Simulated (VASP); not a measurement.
# TaRu (Pm-3m) in VASP: notebook, part 2 of 2

VASP 6.6.1.

## Step 4: Relaxation of cell and atoms, r2SCAN

POSCAR

```
TaRu
1.0
    3.2289390200      0.0000000000      0.0000000000
    0.0000000000      3.2289390200      0.0000000000
    0.0000000000      0.0000000000      3.2289390200
Ta Ru
1 1
Direct
    0.5000000000      0.5000000000      0.5000000000
    0.0000000000      0.0000000000      0.0000000000
```

INCAR.step1

```
SYSTEM = TaRu
ALGO     = Normal         ! electronic algorithm
EDIFF    = 1E-5           ! SCF threshold, eV
EDIFFG   = -0.005         ! ionic threshold
ENCUT    = 660            ! plane-wave cutoff, eV
GGA      = PE             ! functional
GGA_COMPAT= .False.      
IBRION   = 2              ! ionic algorithm
ISIF     = 3              ! what is computed and relaxed
ISMEAR   = -1             ! smearing method
LASPH    = .True.         ! aspherical terms in the spheres
LCHARG   = .False.        ! write CHGCAR
LREAL    = .False.        ! projectors in reciprocal space
LWAVE    = .True.         ! write WAVECAR
NELM     = 120            ! most SCF steps
NELMIN   = 4            
NSW      = 100            ! ionic steps
PREC     = Accurate       ! precision mode
SIGMA    = 0.05           ! smearing width, eV
```

INCAR.step2

```
SYSTEM = TaRu
ALGO     = Normal         ! electronic algorithm
EDIFF    = 1E-7           ! SCF threshold, eV
EDIFFG   = -0.005         ! ionic threshold
ENCUT    = 660            ! plane-wave cutoff, eV
GGA_COMPAT= .False.      
IBRION   = 2              ! ionic algorithm
ISIF     = 3              ! what is computed and relaxed
ISMEAR   = -1             ! smearing method
ISTART   = 1            
LASPH    = .True.         ! aspherical terms in the spheres
LCHARG   = .False.        ! write CHGCAR
LMIXTAU  = .True.       
LREAL    = .False.        ! projectors in reciprocal space
LWAVE    = .False.        ! write WAVECAR
METAGGA  = R2SCAN         ! meta-GGA
NELM     = 120            ! most SCF steps
NELMIN   = 4            
NSW      = 100            ! ionic steps
PREC     = Accurate       ! precision mode
SIGMA    = 0.05           ! smearing width, eV
```

KPOINTS

```
k-points
0
Gamma
  10 10 10
  0 0 0
```

Potentials or basis: VASP PAW PBE potentials, release 64 (Ta_sv_GW, Ru_sv).

On the command line:

```
> cat potpaw_PBE.64/Ta_sv_GW/POTCAR potpaw_PBE.64/Ru_sv/POTCAR > POTCAR
> cp INCAR.step1 INCAR
> mpirun -np 1 vasp_std > vasp.out
> cp INCAR.step2 INCAR
> mpirun -np 1 vasp_std > vasp.out
```

OUTCAR:

```text
SYSTEM = TaRu
   EDIFF = 1E-7
   EDIFFG = -0.005
   ENCUT = 660
   IBRION = 2
   ISIF = 3
   ISMEAR = -1
   ISTART = 1
   LASPH = .True.
   LREAL = .False.
   METAGGA = R2SCAN
   NELM = 120
   NELMIN = 4
   NSW = 100
   PREC = Accurate

 ion  position               nearest neighbor table
   1  0.500  0.500  0.500-   2 2.80   2 2.80   2 2.80   2 2.80   2 2.80   2 2.80   2 2.80   2 2.80

   2  0.000  0.000  0.000-   1 2.80   1 2.80   1 2.80   1 2.80   1 2.80   1 2.80   1 2.80   1 2.80

  LATTYP: Found a simple cubic cell.
 ALAT       =     3.2289390200

  Lattice vectors:

 A1 = (   3.2289390200,   0.0000000000,   0.0000000000)
 A2 = (   0.0000000000,   3.2289390200,   0.0000000000)
 A3 = (   0.0000000000,   0.0000000000,   3.2289390200)

Analysis of symmetry for initial positions (statically):
=====================================================================
 Subroutine PRICEL returns:
 Original cell was already a primitive cell.

 Routine SETGRP: Setting up the symmetry group for a
 simple cubic supercell.

 Subroutine GETGRP returns: Found 48 space group operations
[... 167 lines left out ...]

------------------------ aborting loop because EDIFF is reached ----------------------------------------

  FORCE on cell =-STRESS in cart. coord.  units (eV):
  Direction    XX          YY          ZZ          XY          YZ          ZX
  --------------------------------------------------------------------------------------
  -------------------------------------------------------------------------------------
  Total       -3.4440448     -3.4440448     -3.4440448     -0.0000000      0.0000000     -0.0000000
  in kB     -163.9078837   -163.9078837   -163.9078837     -0.0000000      0.0000000     -0.0000000
  external PRESSURE =    -163.9078837 kB  Pullay stress =       0.0000000 kB
[... 203 lines left out ...]
--------------------------------------- Ionic step        7  -------------------------------------------

 number of electron      29.0000005 magnetization

 Free energy of the ion-electron system (eV)
  ---------------------------------------------------
  ext. energy  EPLUGINS =         0.00000000
  ---------------------------------------------------
  free energy    TOTEN  =       -77.20851802 eV

  energy without entropy =      -77.18489212  energy(sigma->0) =      -77.19670507

 E-fermi :  13.5750     XC(G=0): -14.7953

 val. band max:       13.5741576680   @ k =   0.5000   0.4000   0.4000
 cond. band min:      13.5853619139   @ k =   0.5000   0.4000   0.1000
 fundamental gap:      0.0112042459
 Fermi energy:        13.5749920583

 k-point     1 :       0.0000    0.0000    0.0000
  band No.  band energies     occupation
      1     -61.9428      2.00000
      2     -57.2433      2.00000
      3     -31.1463      2.00000
      4     -31.1463      2.00000
      5     -31.1463      2.00000
      6     -22.7886      2.00000
[... 481 lines left out ...]
      5     -31.1430      2.00000
      6     -23.0269      2.00000
[... 10 lines left out ...]
     17      14.6871      0.00000
     18      15.0637      0.00000

 [... further k-points ...]
[... 5 lines left out ...]
  --------------------------------------------------------------------------------------
  -------------------------------------------------------------------------------------
  Total        0.0021423      0.0021423      0.0021423      0.0000000      0.0000000     -0.0000000
  in kB        0.1093747      0.1093747      0.1093747      0.0000000      0.0000000     -0.0000000
  external PRESSURE =       0.1093747 kB  Pullay stress =       0.0000000 kB
[... 17 lines left out ...]
  FREE ENERGIE OF THE ION-ELECTRON SYSTEM (eV)
  ---------------------------------------------------
  free  energy   TOTEN  =       -77.2085180174 eV

  energy  without entropy=      -77.1848921209  energy(sigma->0) =      -77.19670507

 reached required accuracy - stopping structural energy minimisation
```

OUTCAR.step1:

```text
SYSTEM = TaRu
   EDIFF = 1E-5
   EDIFFG = -0.005
   ENCUT = 660
   GGA = PE
   IBRION = 2
   ISIF = 3
   ISMEAR = -1
   LASPH = .True.
[... 903 lines left out ...]
  -------------------------------------------------------------------------------------
  Total       -0.0042142     -0.0042142     -0.0042142     -0.0000000      0.0000000     -0.0000000
  in kB       -0.2112990     -0.2112990     -0.2112990     -0.0000000      0.0000000     -0.0000000
  external PRESSURE =      -0.2112990 kB  Pullay stress =       0.0000000 kB
[... 17 lines left out ...]
  FREE ENERGIE OF THE ION-ELECTRON SYSTEM (eV)
  ---------------------------------------------------
  free  energy   TOTEN  =       -24.1522267550 eV

  energy  without entropy=      -24.1265991029  energy(sigma->0) =      -24.13941293

 reached required accuracy - stopping structural energy minimisation
```

Run time: 13 min. Hardware: 1 thread of AMD EPYC 9R45 (Zen 5), shared host; peak memory 0.19 GiB.

Results:

```yaml
Free_energy: -77.2085 eV
Relaxed_volume: 15.69 Å³/atom
Relaxed_cell: a = 3.154 Å, b = 3.154 Å, c = 3.154 Å, α = 90.00°, β = 90.00°, γ = 90.00°
Space_group_after_relaxing_to_0.05_Å: Pm-3m (No. 221)
Energy_gained_by_relaxing: 62.2 meV/atom
Ionic_steps: 7
Pressure_after_relaxing: 0.0 GPa
```

Step by step:
```csv
step,energy change (eV),largest force (eV/Å),pressure (GPa),volume (Å³)
1,0.0000,0.0000,-16.39,33.67
2,0.9733,0.0000,75.96,25.95
3,-0.1237,0.0000,-1.45,31.56
4,-0.1245,0.0000,-0.32,31.42
5,-0.1245,0.0000,0.06,31.38
6,-0.1245,0.0000,-0.13,31.40
7,-0.1245,0.0000,0.01,31.38
```

Final structure:
```
Ta Ru
1.0
     3.15421    0.00000    0.00000
     0.00000    3.15421    0.00000
     0.00000    0.00000    3.15421
Ta Ru
1 1
Direct
  0.50000 0.50000 0.50000
  0.00000 0.00000 0.00000
```

Caveat: the PAW data sets were made with another functional, which shifts forces and pressure a little; spin-orbit coupling is left out, which moves the levels of the heavy elements.

## Step 5: Overview

| task | potentials or basis | cell | cutoff (eV) | second run | gap on the mesh (eV) | pressure (GPa) | relaxed volume (Å³/atom) |
| --- | --- | --- | --- | --- | --- | --- | --- |
| relaxation of cell and atoms | VASP PAW PBE potentials, release 64 (Ta_pv, Ru_pv) | relaxed from a = 3.229 Å, 2 atoms | 600 | - | none | 0.0 | 15.77 |
| single point | VASP PAW PBE potentials, release 64 (Ta_sv_GW, Ru_sv) | a = 3.156 Å, 2 atoms | 660 | valence_matched | none | -0.3 | - |
| relaxation of cell and atoms | VASP PAW PBE potentials, release 64 (Ta_sv_GW, Ru_sv) | relaxed from a = 3.229 Å, 2 atoms | 660 | valence_matched | none | 0.0 | 15.69 |

Alike in all rows: level r2SCAN; no spin polarisation; k mesh 10 × 10 × 10; smearing fermi-dirac 0.05 eV.

Caveats: the PAW data sets were made with another functional, which shifts forces and pressure a little; spin-orbit coupling is left out, which moves the levels of the heavy elements.

Absolute energies hang on the potentials; compare differences alone.
